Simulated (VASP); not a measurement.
# A VASP study of GeSb4Te7 (r2SCAN + rVV10): structure first, properties next

What structure and properties does r2SCAN + rVV10 give GeSb4Te7, and how near are they to the measured ones? The steps: full relaxation (r2SCAN + rVV10), second relaxation, density, ELF and potential (r2SCAN + rVV10), band structure (r2SCAN + rVV10), total and projected DOS (r2SCAN + rVV10) and vibrations at Γ (r2SCAN + rVV10). The start is a computed cell from the Materials Project.

Program: VASP 6.6.1. Level of theory: r2SCAN with rVV10; plane waves and PAW (Ge_d, Sb, Te). Results are calculated unless marked as measured.

The experiments to compare with:

“Multiple superconducting phases driven by pressure in the topological insulator GeSb4Te7” (2023, arxiv:2311.14472) reports for GeSb4Te7, trigonal layered 147 phase, by powder XRD (pulverised flux-grown single crystals, 300 K): lattice constant a (a, hexagonal cell) 4.23 Å; lattice constant c (c, hexagonal cell) 23.82 Å.

## Step 1: The structure

Before any relaxation, the start is as follows. The structure is trigonal, space group P-3m1 (No. 164). Conventional cell: a = 4.289 Å, b = 4.289 Å, c = 24.638 Å, α = 90.00°, β = 90.00°, γ = 120.00°. Nearest to Ge lie 6 Te at 3.00 Å. Nearest to Sb lie 6 Te at 3.01 to 3.18 Å. Nearest to Sb lie 6 Te at 3.00 to 3.19 Å. Nearest to Te lie 3 Sb at 3.01 Å. Nearest to Te lie 3 Sb at 3.00 Å. Te has 3 Ge at 3.00 Å and 3 Sb at 3.19 Å nearest. Farther neighbours and most contacts between anions are not listed.

Structure file:

```xyz
12
Lattice="4.2893 0.0000 0.0000 -2.1447 3.7146 0.0000 0.0000 0.0000 24.6378" Properties=species:S:1:pos:R:3 pbc="T T T"
Ge    0.0000    0.0000   12.3189
Sb    2.1447    1.2382   22.6396
Sb    0.0000    2.4764    8.6171
Sb    0.0000    2.4764    1.9982
Sb    2.1447    1.2382   16.0207
Te    0.0000    2.4764   20.9355
Te    2.1447    1.2382    3.7023
Te    0.0000    0.0000   17.7140
Te    2.1447    1.2382   10.6286
Te    0.0000    2.4764   14.0092
Te    0.0000    0.0000    0.0000
Te    0.0000    0.0000    6.9238
```

## Step 2: Full relaxation (r2SCAN + rVV10)

The start need not lie at this functional's minimum. ISIF = 3 frees volume, shape and positions, and EDIFFG sets the threshold on forces and stress at which the search stops. r2SCAN adds the kinetic-energy density, costs more than a GGA and is run with LASPH. LUSE_VDW switches on a nonlocal correlation term for dispersion.

Input file INCAR:

```
SYSTEM = GeSb4Te7
PREC = Accurate
ENCUT = 410
EDIFF = 1E-06
NELM = 100
ISMEAR = 0
SIGMA = 0.05
LREAL = .FALSE.
ALGO = Normal
METAGGA = R2SCAN
LUSE_VDW = .TRUE.
IVDW_NL = 2
BPARAM = 11.95
CPARAM = 0.0093
LASPH = .TRUE.
NBANDS = 50
LORBIT = 11
LWAVE = .FALSE.
LCHARG = .FALSE.
KPAR = 4
NCORE = 2
IBRION = 2
NSW = 60
ISIF = 3
EDIFFG = -0.01
```

Input file POSCAR:

```
GeSb4Te7
1.0
    4.2893002584      0.0000000000      0.0000000000
   -2.1446501292      3.7146429882      0.0000000000
    0.0000000000      0.0000000000     24.6377784500
Ge Sb Te
1 4 7
Direct
    0.0000000000      0.0000000000      0.5000000000
    0.6666666700      0.3333333300      0.9188986200
    0.3333333300      0.6666666700      0.3497515000
    0.3333333300      0.6666666700      0.0811013800
    0.6666666700      0.3333333300      0.6502485000
    0.3333333300      0.6666666700      0.8497318700
    0.6666666700      0.3333333300      0.1502681300
    0.0000000000      0.0000000000      0.7189782900
    0.6666666700      0.3333333300      0.4313943000
    0.3333333300      0.6666666700      0.5686057000
    0.0000000000      0.0000000000      0.0000000000
    0.0000000000      0.0000000000      0.2810217100
```

Input file KPOINTS:

```
Automatic mesh
0
Gamma
6 6 1
0 0 0
```

PAW data sets: Ge_d, Sb and Te (PBE family, release 64).

Started as:

```
> mpirun -np 8 vasp_std
```

The program printed:

```text
[banner, memory and clock lines left out]
running    8 mpi-ranks, on    1 nodes
 distrk:  each k-point on    2 cores,    4 groups
 distr:  one band on    2 cores,    1 groups

 POSCAR found type information on POSCAR GeSbTe
 POSCAR found :  3 types and      12 ions
|                                                                             |
|               ----> ADVICE to this user running VASP <----                  |
|                                                                             |
|     You have switched on vdW-DFT.                                           |
|     This routine was written and supplied by Jiri Klimes. We recommend      |
|     that you carefully read and cite the following publications:            |
|       J. Klimes, D.R. Bowler, A. Michelides                                 |
|          J. Phys.: Cond Matt. 22 022201 (2010)                              |
|       J. Klimes, D.R. Bowler, A. Michelides                                 |
|          Phys. Rev. B. 83, 195131 (2011)                                    |
|     and references therein.                                                 |
|                                                                             |

|                                                                             |
|               ----> ADVICE to this user running VASP <----                  |
|                                                                             |
|     You enforced a specific xc type in the INCAR file but a different       |
|     [... a line on the potential file left out ...]
|     I HOPE YOU KNOW WHAT YOU ARE DOING!                                     |
|                                                                             |

 LDA part: xc-table for (None), standard interpolation
 POSCAR, INCAR and KPOINTS ok, starting setup
 FFT: planning ... GRIDC
 FFT: planning ... GRID_SOFT
 FFT: planning ... GRID
 WAVECAR not read
 entering main loop
       N       E                     dE             d eps       ncg     rms          rms(c)
Total rVV10 correction in eV:      2.1457669   116.5574382
Total rVV10 correction in eV:      2.1457669   116.5574382
Total rVV10 correction in eV:      2.1457669   116.5574382
Total rVV10 correction in eV:      2.1457669   116.5574382
DAV:   1     0.239827809582E+03    0.23983E+03   -0.24673E+04   726   0.133E+03
DAV:   2    -0.225342251018E+03   -0.46517E+03   -0.44204E+03   756   0.270E+02
DAV:   3    -0.300227316201E+03   -0.74885E+02   -0.71322E+02   844   0.114E+02
DAV:   4    -0.304803227150E+03   -0.45759E+01   -0.44758E+01   840   0.299E+01
DAV:   5    -0.304961447251E+03   -0.15822E+00   -0.15761E+00  1012   0.578E+00    0.114E+01
Total rVV10 correction in eV:      2.1508737   116.5574379
Total rVV10 correction in eV:      2.1508737   116.5574379
Total rVV10 correction in eV:      2.1508737   116.5574379
Total rVV10 correction in eV:      2.1508737   116.5574379
DAV:   6    -0.293667460493E+03    0.11294E+02   -0.26174E+00   896   0.775E+00    0.905E+00
Total rVV10 correction in eV:      2.1772360   116.5574379
Total rVV10 correction in eV:      2.1772360   116.5574379
Total rVV10 correction in eV:      2.1772360   116.5574379
Total rVV10 correction in eV:      2.1772360   116.5574379
DAV:   7    -0.293863839245E+03   -0.19638E+00   -0.10743E+00   866   0.478E+00    0.205E+00
Total rVV10 correction in eV:      2.1800794   116.5574378
Total rVV10 correction in eV:      2.1800794   116.5574378
Total rVV10 correction in eV:      2.1800794   116.5574378
Total rVV10 correction in eV:      2.1800794   116.5574378
DAV:   8    -0.293794509970E+03    0.69329E-01   -0.42511E-01   936   0.352E+00    0.138E+00
Total rVV10 correction in eV:      2.1779048   116.5574379
Total rVV10 correction in eV:      2.1779048   116.5574379
Total rVV10 correction in eV:      2.1779048   116.5574379
Total rVV10 correction in eV:      2.1779048   116.5574379
DAV:   9    -0.293784534612E+03    0.99754E-02   -0.74725E-02   846   0.150E+00    0.991E-01
Total rVV10 correction in eV:      2.1788727   116.5574379
Total rVV10 correction in eV:      2.1788727   116.5574379
Total rVV10 correction in eV:      2.1788727   116.5574379
Total rVV10 correction in eV:      2.1788727   116.5574379
DAV:  10    -0.293785889323E+03   -0.13547E-02   -0.27811E-02   864   0.510E-01    0.697E-01
Total rVV10 correction in eV:      2.1804025   116.5574379
Total rVV10 correction in eV:      2.1804025   116.5574379
Total rVV10 correction in eV:      2.1804025   116.5574379
Total rVV10 correction in eV:      2.1804025   116.5574379
DAV:  11    -0.293786262739E+03   -0.37342E-03   -0.24168E-03  1030   0.316E-01    0.223E-01
Total rVV10 correction in eV:      2.1820996   116.5574379
Total rVV10 correction in eV:      2.1820996   116.5574379
Total rVV10 correction in eV:      2.1820996   116.5574379
Total rVV10 correction in eV:      2.1820996   116.5574379
DAV:  12    -0.293786339433E+03   -0.76694E-04   -0.18446E-03   920   0.242E-01    0.115E-01
Total rVV10 correction in eV:      2.1820547   116.5574379
Total rVV10 correction in eV:      2.1820547   116.5574379
Total rVV10 correction in eV:      2.1820547   116.5574379
Total rVV10 correction in eV:      2.1820547   116.5574379
DAV:  13    -0.293786337053E+03    0.23803E-05   -0.47018E-04   846   0.889E-02    0.771E-02
Total rVV10 correction in eV:      2.1820837   116.5574379
Total rVV10 correction in eV:      2.1820837   116.5574379
Total rVV10 correction in eV:      2.1820837   116.5574379
Total rVV10 correction in eV:      2.1820837   116.5574379
DAV:  14    -0.293786340572E+03   -0.35197E-05   -0.54755E-05   976   0.296E-02    0.756E-02
Total rVV10 correction in eV:      2.1823518   116.5574379
Total rVV10 correction in eV:      2.1823518   116.5574379
Total rVV10 correction in eV:      2.1823518   116.5574379
Total rVV10 correction in eV:      2.1823518   116.5574379
DAV:  15    -0.293786343058E+03   -0.24859E-05   -0.11789E-05   860   0.168E-02    0.315E-02
Total rVV10 correction in eV:      2.1824365   116.5574379
Total rVV10 correction in eV:      2.1824365   116.5574379
Total rVV10 correction in eV:      2.1824365   116.5574379
Total rVV10 correction in eV:      2.1824365   116.5574379
DAV:  16    -0.293786340880E+03    0.21785E-05   -0.35726E-06   800   0.100E-02    0.181E-02
Total rVV10 correction in eV:      2.1824449   116.5574379
Total rVV10 correction in eV:      2.1824449   116.5574379
Total rVV10 correction in eV:      2.1824449   116.5574379
Total rVV10 correction in eV:      2.1824449   116.5574379
DAV:  17    -0.293786340307E+03    0.57301E-06   -0.28382E-06   630   0.539E-03
Total rVV10 correction in eV:      2.1824765   116.5574379
[...]
trial: gam= 0.00000 g(F)=  0.663E-03 g(S)=  0.363E-01 ort = 0.000E+00 (trialstep = 0.100E+01)
 search vector abs. value=  0.370E-01
 bond charge predicted
       N       E                     dE             d eps       ncg     rms          rms(c)
Total rVV10 correction in eV:      2.1818953   116.5574379
Total rVV10 correction in eV:      2.1818953   116.5574379
Total rVV10 correction in eV:      2.1818953   116.5574379
Total rVV10 correction in eV:      2.1818953   116.5574379
DAV:   1    -0.293888892110E+03   -0.10255E+00   -0.21405E+00   908   0.829E+00    0.219E+00
Total rVV10 correction in eV:      2.1674543   116.5574392
Total rVV10 correction in eV:      2.1674543   116.5574392
Total rVV10 correction in eV:      2.1674543   116.5574392
Total rVV10 correction in eV:      2.1674543   116.5574392
DAV:   2    -0.293825500371E+03    0.63392E-01   -0.13527E-01   920   0.243E+00    0.101E+00
Total rVV10 correction in eV:      2.1557639   116.5574392
Total rVV10 correction in eV:      2.1557639   116.5574392
Total rVV10 correction in eV:      2.1557639   116.5574392
Total rVV10 correction in eV:      2.1557639   116.5574392
DAV:   3    -0.293800024865E+03    0.25476E-01   -0.41135E-02   920   0.115E+00    0.335E-01
Total rVV10 correction in eV:      2.1524771   116.5574392
Total rVV10 correction in eV:      2.1524771   116.5574392
Total rVV10 correction in eV:      2.1524771   116.5574392
Total rVV10 correction in eV:      2.1524771   116.5574392
DAV:   4    -0.293797620966E+03    0.24039E-02   -0.37359E-03   854   0.286E-01    0.202E-01
Total rVV10 correction in eV:      2.1511433   116.5574392
Total rVV10 correction in eV:      2.1511433   116.5574392
Total rVV10 correction in eV:      2.1511433   116.5574392
Total rVV10 correction in eV:      2.1511433   116.5574392
DAV:   5    -0.293797195072E+03    0.42589E-03   -0.10638E-03   878   0.178E-01    0.160E-01
Total rVV10 correction in eV:      2.1497332   116.5574392
Total rVV10 correction in eV:      2.1497332   116.5574392
Total rVV10 correction in eV:      2.1497332   116.5574392
Total rVV10 correction in eV:      2.1497332   116.5574392
DAV:   6    -0.293797027302E+03    0.16777E-03   -0.73890E-04   834   0.146E-01    0.593E-02
Total rVV10 correction in eV:      2.1491809   116.5574392
Total rVV10 correction in eV:      2.1491809   116.5574392
Total rVV10 correction in eV:      2.1491809   116.5574392
Total rVV10 correction in eV:      2.1491809   116.5574392
DAV:   7    -0.293797045669E+03   -0.18367E-04   -0.18080E-04   936   0.533E-02    0.300E-02
Total rVV10 correction in eV:      2.1491330   116.5574392
Total rVV10 correction in eV:      2.1491330   116.5574392
Total rVV10 correction in eV:      2.1491330   116.5574392
Total rVV10 correction in eV:      2.1491330   116.5574392
DAV:   8    -0.293797042629E+03    0.30392E-05   -0.13058E-05   830   0.237E-02    0.169E-02
Total rVV10 correction in eV:      2.1491645   116.5574392
Total rVV10 correction in eV:      2.1491645   116.5574392
Total rVV10 correction in eV:      2.1491645   116.5574392
Total rVV10 correction in eV:      2.1491645   116.5574392
DAV:   9    -0.293797036155E+03    0.64739E-05   -0.12433E-05   912   0.230E-02    0.557E-03
Total rVV10 correction in eV:      2.1491637   116.5574392
Total rVV10 correction in eV:      2.1491637   116.5574392
Total rVV10 correction in eV:      2.1491637   116.5574392
Total rVV10 correction in eV:      2.1491637   116.5574392
DAV:  10    -0.293797035964E+03    0.19149E-06   -0.37076E-06   702   0.700E-03
Total rVV10 correction in eV:      2.1491697   116.5574392
Total rVV10 correction in eV:      2.1491697   116.5574392
Total rVV10 correction in eV:      2.1491697   116.5574392
Total rVV10 correction in eV:      2.1491697   116.5574392
Total rVV10 correction in eV:      2.1491626   116.5574392
Total rVV10 correction in eV:      2.1491626   116.5574392
Total rVV10 correction in eV:      2.1491626   116.5574392
Total rVV10 correction in eV:      2.1491626   116.5574392
   2 F= -.29379704E+03 E0= -.29379704E+03  d E =-.106957E-01
[... from here on, the cycles between the ionic steps are left out ...]
   3 F= -.29379950E+03 E0= -.29379950E+03  d E =-.131628E-01
   4 F= -.29379950E+03 E0= -.29379950E+03  d E =-.131561E-01
   5 F= -.29380229E+03 E0= -.29380229E+03  d E =-.279271E-02
   6 F= -.29380348E+03 E0= -.29380348E+03  d E =-.397970E-02
   7 F= -.29380463E+03 E0= -.29380463E+03  d E =-.115053E-02
   8 F= -.29380646E+03 E0= -.29380646E+03  d E =-.298004E-02
   9 F= -.29380741E+03 E0= -.29380741E+03  d E =-.950506E-03
  10 F= -.29380779E+03 E0= -.29380779E+03  d E =-.133125E-02
  11 F= -.29380835E+03 E0= -.29380835E+03  d E =-.563277E-03
  12 F= -.29380977E+03 E0= -.29380977E+03  d E =-.198242E-02
  13 F= -.29381136E+03 E0= -.29381136E+03  d E =-.357675E-02
  14 F= -.29380939E+03 E0= -.29380939E+03  d E =-.160575E-02
  15 F= -.29381152E+03 E0= -.29381152E+03  d E =-.373245E-02
  16 F= -.29381234E+03 E0= -.29381234E+03  d E =-.824610E-03
  17 F= -.29381235E+03 E0= -.29381235E+03  d E =-.825822E-03
  18 F= -.29381266E+03 E0= -.29381266E+03  d E =-.316082E-03
  19 F= -.29381267E+03 E0= -.29381267E+03  d E =-.322548E-03
  20 F= -.29381274E+03 E0= -.29381274E+03  d E =-.692494E-04
  21 F= -.29381289E+03 E0= -.29381289E+03  d E =-.220993E-03
  22 F= -.29381296E+03 E0= -.29381296E+03  d E =-.292222E-03
  23 F= -.29381297E+03 E0= -.29381297E+03  d E =-.302567E-03
  24 F= -.29381300E+03 E0= -.29381300E+03  d E =-.330134E-04
  25 F= -.29381307E+03 E0= -.29381307E+03  d E =-.102762E-03
  26 F= -.29381308E+03 E0= -.29381308E+03  d E =-.110117E-03
  27 F= -.29381310E+03 E0= -.29381310E+03  d E =-.129726E-03
  28 F= -.29381310E+03 E0= -.29381310E+03  d E =-.129410E-03
  29 F= -.29381311E+03 E0= -.29381311E+03  d E =-.135660E-04
 ZBRENT: can't locate minimum, use default step
 trial-energy change:   -0.000014  1 .order   -0.000014   -0.000015   -0.000013
 step:   1.1451(harm=  2.5558)  dis= 0.00115  next Energy=  -293.813165 (dE=-0.652E-04)
 bond charge predicted
       N       E                     dE             d eps       ncg     rms          rms(c)
Total rVV10 correction in eV:      2.1312395   116.5574375
Total rVV10 correction in eV:      2.1312395   116.5574375
Total rVV10 correction in eV:      2.1312395   116.5574375
Total rVV10 correction in eV:      2.1312395   116.5574375
DAV:   1    -0.293813141189E+03   -0.27317E-04   -0.10323E-03   722   0.125E-01    0.229E-02
Total rVV10 correction in eV:      2.1311143   116.5574375
Total rVV10 correction in eV:      2.1311143   116.5574375
Total rVV10 correction in eV:      2.1311143   116.5574375
Total rVV10 correction in eV:      2.1311143   116.5574375
DAV:   2    -0.293813141560E+03   -0.37093E-06   -0.62416E-05   896   0.399E-02    0.131E-02
Total rVV10 correction in eV:      2.1310418   116.5574375
Total rVV10 correction in eV:      2.1310418   116.5574375
Total rVV10 correction in eV:      2.1310418   116.5574375
Total rVV10 correction in eV:      2.1310418   116.5574375
DAV:   3    -0.293813140138E+03    0.14225E-05   -0.93646E-06   864   0.151E-02    0.677E-03
Total rVV10 correction in eV:      2.1309865   116.5574375
Total rVV10 correction in eV:      2.1309865   116.5574375
Total rVV10 correction in eV:      2.1309865   116.5574375
Total rVV10 correction in eV:      2.1309865   116.5574375
DAV:   4    -0.293813139388E+03    0.75028E-06   -0.18325E-06   520   0.779E-03
Total rVV10 correction in eV:      2.1309193   116.5574375
Total rVV10 correction in eV:      2.1309193   116.5574375
Total rVV10 correction in eV:      2.1309193   116.5574375
Total rVV10 correction in eV:      2.1309193   116.5574375
Total rVV10 correction in eV:      2.1309496   116.5574375
Total rVV10 correction in eV:      2.1309496   116.5574375
Total rVV10 correction in eV:      2.1309496   116.5574375
Total rVV10 correction in eV:      2.1309496   116.5574375
  30 F= -.29381314E+03 E0= -.29381314E+03  d E =-.391602E-04
 curvature:  -0.98 expect dE=-0.115E-04 dE for cont linesearch -0.483E-05
 trial: gam=-0.12884 g(F)=  0.868E-05 g(S)=  0.302E-05 ort = 0.177E-04 (trialstep = 0.458E+00)
 search vector abs. value=  0.819E-05
 reached required accuracy - stopping structural energy minimisation
```

Wall time 46 min (8 MPI ranks of AMD EPYC 7R43, shared host); peak memory 4.6 GiB.

The logs omit lines about the potential files and the build; timing stands in the text.

(Continued in part 2 of 7.)

[Lines on the potential files, build, host, timing and source positions are cut from VASP's logs without a mark.]

[Logs are printed without paths, hosts, clocks, repeated set-up lines and the standing remarks that a program may print on its own settings, such as how far it seeks lower states.]

[Hosts, paths, dates, database ids (printed as entryN), source tags and the programs' standing remarks are cut or masked in the printed files.]

[A measured line is paired with the nearest computed mode of its activity, which favours agreement.]

[In band tables of VASP the shares of atoms and orbitals are scaled to a sum of 1 inside the atoms' spheres.]
